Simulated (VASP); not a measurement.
## Sn: cell size against the level of theory

Aim: relax Sn at several levels and hold each cell against experiment. The levels: PBE, LDA, r2SCAN and PBE + D3(BJ). LASPH is on for some levels and off for others; the table marks which. The start is a cell from a database of measured crystal structures.

Main program and level: VASP 6.6.1; PBE; plane waves and PAW (Sn_d), in the first sound run; inputs show where later runs differ.

Experimental background.

“Unusual Valence State in the Antiperovskites Sr3SnO and Sr3PbO Revealed by X-ray Photoelectron Spectroscopy” (2019, arxiv:1909.12270) quotes from earlier work for Sn, diamond structure (literature experimental value): lattice constant a (cubic lattice constant) 6.489 Å [Cited experimental value used as DFT input; measurement temperature not given].

The database entry behind the starting cell differs from later determinations by our own check (about 0.3 % short, nanocrystals), so it need not match the best structure at ambient conditions.

**1. Starting point**

Before any relaxation, the start is as follows. It takes space group Fd-3m (No. 227, cubic). Conventional cell: a = 6.467 Å, b = 6.467 Å, c = 6.467 Å, α = 90.00°, β = 90.00°, γ = 90.00°. Nearest to Sn lie 4 Sn at 2.80 Å.

**2. Relaxation with PBE**

Properties are meant for the cell that this level of theory prefers, so cell and atoms are relaxed first (ISIF = 3) until forces and stress are small; EDIFFG sets the threshold. PBE, the usual starting point, adds the gradient of the density.

File INCAR:

```
SYSTEM = Sn
PREC = Accurate
ENCUT = 520
EDIFF = 1E-06
NELM = 100
ISMEAR = -1
SIGMA = 0.05
LREAL = .FALSE.
ALGO = Normal
GGA = PE
NBANDS = 20
LORBIT = 11
LWAVE = .FALSE.
LCHARG = .FALSE.
KPAR = 2
IBRION = 2
NSW = 60
ISIF = 3
EDIFFG = -0.01
```

File POSCAR:

```
Sn
1.0
    0.0000000000      3.2333428000      3.2333428000
    3.2333428000      0.0000000000      3.2333428000
    3.2333428000      3.2333428000      0.0000000000
Sn
2
Direct
    0.0000000000      0.0000000000      0.0000000000
    0.2500000000      0.2500000000      0.2500000000
```

File KPOINTS:

```
Automatic mesh
0
Gamma
6 6 6
0 0 0
```

Potentials, in the order of the species: Sn_d (PBE family, release 64).

On the command line:

```bash
$ mpirun -np 2 vasp_std
```

Log:

```text
[banner, memory and clock lines left out]
running    2 mpi-ranks, on    1 nodes
 distrk:  each k-point on    1 cores,    2 groups
 distr:  one band on    1 cores,    1 groups

 POSCAR found type information on POSCAR Sn
 POSCAR found :  1 types and       2 ions
 LDA part: xc-table for (Slater+PW92), standard interpolation
 POSCAR, INCAR and KPOINTS ok, starting setup
 FFT: planning ... GRIDC
 FFT: planning ... GRID_SOFT
 FFT: planning ... GRID
 WAVECAR not read
 entering main loop
       N       E                     dE             d eps       ncg     rms          rms(c)
DAV:   1     0.225028382585E+03    0.22503E+03   -0.14600E+04   648   0.202E+03
DAV:   2     0.163099814496E+02   -0.20872E+03   -0.20537E+03   644   0.459E+02
DAV:   3    -0.685752622590E+01   -0.23168E+02   -0.23030E+02   724   0.143E+02
DAV:   4    -0.762454569211E+01   -0.76702E+00   -0.76662E+00   728   0.290E+01
DAV:   5    -0.765805054077E+01   -0.33505E-01   -0.33504E-01   916   0.559E+00    0.330E+00
DAV:   6    -0.761173474562E+01    0.46316E-01   -0.29274E-02   844   0.215E+00    0.193E+00
DAV:   7    -0.759023781697E+01    0.21497E-01   -0.48540E-02   680   0.230E+00    0.163E-01
DAV:   8    -0.759220904098E+01   -0.19712E-02   -0.55505E-03   704   0.827E-01    0.541E-02
DAV:   9    -0.759263442990E+01   -0.42539E-03   -0.52213E-04   680   0.141E-01    0.127E-02
DAV:  10    -0.759265176702E+01   -0.17337E-04   -0.34496E-05   804   0.517E-02    0.597E-03
DAV:  11    -0.759265615458E+01   -0.43876E-05   -0.86143E-06   544   0.151E-02    0.108E-03
DAV:  12    -0.759265626708E+01   -0.11250E-06   -0.36868E-07   572   0.441E-03
   1 F= -.75926563E+01 E0= -.75915856E+01  d E =-.759266E+01
 curvature:   0.00 expect dE= 0.000E+00 dE for cont linesearch  0.000E+00
 trial: gam= 0.00000 g(F)=  0.229E-47 g(S)=  0.188E+00 ort = 0.000E+00 (trialstep = 0.100E+01)
 search vector abs. value=  0.188E+00
 bond charge predicted
       N       E                     dE             d eps       ncg     rms          rms(c)
DAV:   1    -0.114478629751E+02   -0.38552E+01   -0.93325E+01   740   0.176E+02    0.102E+01
DAV:   2    -0.847449546849E+01    0.29734E+01   -0.48890E+00   780   0.350E+01    0.477E+00
DAV:   3    -0.769113972536E+01    0.78336E+00   -0.25607E+00   844   0.233E+01    0.602E-01
DAV:   4    -0.765889962507E+01    0.32240E-01   -0.14699E-01   820   0.488E+00    0.250E-01
DAV:   5    -0.765365708029E+01    0.52425E-02   -0.77116E-03   944   0.112E+00    0.859E-02
DAV:   6    -0.765335654955E+01    0.30053E-03   -0.10565E-03   660   0.416E-01    0.451E-02
DAV:   7    -0.765332818704E+01    0.28363E-04   -0.62824E-05   880   0.118E-01    0.157E-02
DAV:   8    -0.765334185056E+01   -0.13664E-04   -0.21299E-05   752   0.329E-02    0.769E-03
DAV:   9    -0.765334103750E+01    0.81306E-06   -0.55210E-06   684   0.324E-02
   2 F= -.76533410E+01 E0= -.76512904E+01  d E =-.606848E-01
 trial-energy change:   -0.060685  1 .order   -0.069163   -0.187988    0.049661
 step:   0.7510(harm=  0.7910)  dis= 0.00000  next Energy=    -7.659655 (dE=-0.670E-01)
 bond charge predicted
       N       E                     dE             d eps       ncg     rms          rms(c)
DAV:   1    -0.790168421915E+01   -0.24834E+00   -0.49831E+00   732   0.341E+01    0.263E+00
DAV:   2    -0.770565066681E+01    0.19603E+00   -0.34230E-01   792   0.932E+00    0.117E+00
DAV:   3    -0.766170078722E+01    0.43950E-01   -0.12597E-01   844   0.539E+00    0.172E-01
DAV:   4    -0.765955754534E+01    0.21432E-02   -0.50240E-03   676   0.821E-01    0.450E-02
DAV:   5    -0.765942376360E+01    0.13378E-03   -0.27201E-04   848   0.136E-01    0.204E-02
DAV:   6    -0.765941967777E+01    0.40858E-05   -0.34848E-05   648   0.704E-02    0.106E-02
DAV:   7    -0.765942129704E+01   -0.16193E-05   -0.24738E-06   588   0.973E-03    0.209E-03
DAV:   8    -0.765942206666E+01   -0.76962E-06   -0.11792E-06   508   0.707E-03
   3 F= -.76594221E+01 E0= -.76578804E+01  d E =-.667658E-01
 curvature:  -0.38 expect dE=-0.810E-07 dE for cont linesearch -0.810E-07
 trial: gam=-0.00106 g(F)=  0.185E-47 g(S)=  0.213E-06 ort = 0.200E-03 (trialstep = 0.950E+00)
 search vector abs. value=  0.100E-09
 reached required accuracy - stopping structural energy minimisation
```

It took 11 s on 2 MPI ranks of Intel Xeon 6975P-C (Granite Rapids), shared host; peak memory 0.4 GiB.

The logs omit lines about the potential files and the build; timing stands in the text.

From OUTCAR (step 2):

```text
ion  position               nearest neighbor table
   1  0.000  0.000  0.000-   2 2.80   2 2.80   2 2.80   2 2.80
   2  0.250  0.250  0.250-   1 2.80   1 2.80   1 2.80   1 2.80

  LATTYP: Found a face centered cubic cell.
 ALAT       =     6.4666856000

 Subroutine GETGRP returns: Found 48 space group operations
 (whereof 24 operations were pure point group operations)

The static configuration has the point symmetry T_d .
 The point group associated with its full space group is O_h .

 Found     16 irreducible k-points:

   k-points           NKPTS =     16   k-points in BZ     NKDIM =     16   number of bands    NBANDS=     20

   dimension x,y,z NGX =    36 NGY =   36 NGZ =   36
   dimension x,y,z NGXF=    72 NGYF=   72 NGZF=   72

   ENCUT  =  520.0 eV  38.22 Ry    6.18 a.u.   8.50  8.50  8.50*2*pi/ulx,y,z

   NELECT =      28.0000    total number of electrons

 k-points in reciprocal lattice and weights: Automatic mesh
   0.00000000  0.00000000  0.00000000       0.005
   0.16666667  0.00000000  0.00000000       0.037
   0.33333333  0.00000000  0.00000000       0.037
   0.50000000  0.00000000  0.00000000       0.019
   0.16666667  0.16666667  0.00000000       0.028
   0.33333333  0.16666667  0.00000000       0.111
   0.50000000  0.16666667  0.00000000       0.111
  -0.33333333  0.16666667  0.00000000       0.111
  -0.16666667  0.16666667  0.00000000       0.056
[...]
-0.33333333  0.33333333  0.16666667       0.111
  -0.33333333  0.50000000  0.16666667       0.056

 average (electrostatic) potential at core
       1-102.1382       2-102.1382

 E-fermi :   4.7410

 k-point     1 :       0.0000    0.0000    0.0000
  band No.  band energies     occupation
    ...
      8     -16.3685      2.00000
      9     -16.3673      2.00000
     10     -16.3673      2.00000
     11      -5.2414      2.00000
     12       3.7278      2.00000
     13       4.9653      0.02228
     14       4.9653      0.02228
     15       4.9653      0.02228
     16       7.0227      0.00000
     17       7.0227      0.00000
    ...

 k-point     2 :       0.1667    0.0000    0.0000
  band No.  band energies     occupation
    ...
     10     -16.3431      2.00000
     11      -4.9954      2.00000
     12       1.9894      2.00000
     13       4.5689      1.93790
     14       4.5689      1.93790
     15       5.2590      0.00006
     16       7.5399      0.00000
     17       7.5399      0.00000
     18       8.0329      0.00000
     19      10.9025      0.00000
    ...

 k-point     3 :       0.3333    0.0000    0.0000
  band No.  band energies     occupation
    ...
     10     -16.3288      2.00000
     11      -4.3249      2.00000
     12      -0.0938      2.00000
     13       4.0623      2.00000
     14       4.0623      2.00000
     15       4.8989      0.08149
     16       8.0290      0.00000
     17       8.0290      0.00000
     18      10.2383      0.00000
     19      10.9913      0.00000
    ...

  Total        0.0017140      0.0017140      0.0017140      0.0000000      0.0000000      0.0000000
  in kB        0.0372587      0.0372587      0.0372587      0.0000000      0.0000000      0.0000000
  external PRESSURE =       0.0372587 kB  Pullay stress =       0.0000000 kB

  energy-cutoff  :      520.00
  volume of cell :       73.70
      direct lattice vectors                 reciprocal lattice vectors
     0.000000000  3.327748424  3.327748424    -0.150251743  0.150251743  0.150251743
     3.327748424  0.000000000  3.327748424     0.150251743 -0.150251743  0.150251743
     3.327748424  3.327748424 -0.000000000     0.150251743  0.150251743 -0.150251743

 POSITION                                       TOTAL-FORCE (eV/Angst)
 -----------------------------------------------------------------------------------
      0.00000      0.00000      0.00000         0.000000     -0.000000      0.000000
      1.66387      1.66387      1.66387        -0.000000      0.000000     -0.000000
 -----------------------------------------------------------------------------------
    total drift:                                0.000000      0.000000      0.000000

  FREE ENERGIE OF THE ION-ELECTRON SYSTEM (eV)
  ---------------------------------------------------
  free  energy   TOTEN  =        -7.6594220667 eV

  energy  without entropy=       -7.6563387205  energy(sigma->0) =       -7.65788039

 reached required accuracy - stopping structural energy minimisation

 total charge
# of ion       s       p       d       tot
------------------------------------------
    1        1.173   1.146   9.960  12.279
    2        1.173   1.146   9.960  12.279
--------------------------------------------------
tot          2.347   2.292  19.920  24.559

[... 3 further parts left out ...]
```

CONTCAR:

```
Sn
   1.00000000000000
     0.0000000000000000    3.3277484241237820    3.3277484241237820
     3.3277484241237820    0.0000000000000000    3.3277484241237820
     3.3277484241237820    3.3277484241237820   -0.0000000000000000
  Sn
     2
Direct
     0.0000000000000000    0.0000000000000000    0.0000000000000000
     0.2500000000000000    0.2500000000000000    0.2500000000000000
```

The k-mesh is coarse for a metal. After so large a change of volume the plane waves of the start cell no longer fit, so the final stress carries a basis-set error. The run keeps the 48 symmetry operations of its start, so it cannot find a distortion of lower symmetry.

Relaxation path:

| step | energy less that of the first step (eV) | largest force (eV/Å) | pressure (GPa) | volume (Å³) |
| --- | --- | --- | --- | --- |
| 1 | 0.0000 | 0.0000 | 3.82 | 67.61 |
| 2 | -0.0607 | 0.0000 | -0.90 | 75.80 |
| 3 | -0.0668 | 0.0000 | 0.00 | 73.70 |

```csv
"conventional cell, symmetrised",before,after,change
a (Å),6.467,6.655,+2.9 %
b (Å),6.467,6.655,+2.9 %
c (Å),6.467,6.655,+2.9 %
volume (Å³/atom),33.80,36.85,+9.0 %
```

The relaxed structure:

```cif
data_structure
_symmetry_space_group_name_H-M 'P 1'
_symmetry_Int_Tables_number 1
_cell_length_a 4.7061
_cell_length_b 4.7061
_cell_length_c 4.7061
_cell_angle_alpha 60.000
_cell_angle_beta 60.000
_cell_angle_gamma 60.000
_cell_volume 73.70
loop_
_atom_site_label
_atom_site_type_symbol
_atom_site_fract_x
_atom_site_fract_y
_atom_site_fract_z
_atom_site_occupancy
Sn1 Sn 0.00000 0.00000 0.00000 1
Sn2 Sn 0.25000 0.25000 0.25000 1
```

Numbers from this step:

| Quantity | Value |
| --- | --- |
| electrons | 28 |
| bands | 20 |
| irreducible k-points | 16 |
| symmetry operations | 48 |
| free energy (TOTEN) | -7.659 eV |
| energy at zero smearing | -7.658 eV |
| Fermi energy | 4.741 eV |
| pressure | 0.003726 GPa |
| metallic | yes |
| SCF cycles over all ionic steps | 29 |

It ends with forces that vanish by symmetry and a pressure of 0.00 GPa. The volume lies +9.0 % from that of the database's start. The conventional cell has a = 6.655 Å.

(Part 1 of 3 ends here.)

[Lines on the potential files, build, host, timing and source positions are cut from VASP's logs without a mark.]

[Logs are printed without paths, hosts, clocks, repeated set-up lines and the standing remarks that a program may print on its own settings, such as how far it seeks lower states.]

[Hosts, paths, dates, database ids (printed as entryN), source tags and the programs' standing remarks are cut or masked in the printed files.]

[A measured line is paired with the nearest computed mode of its activity, which favours agreement.]

[In band tables of VASP the shares of atoms and orbitals are scaled to a sum of 1 inside the atoms' spheres.]
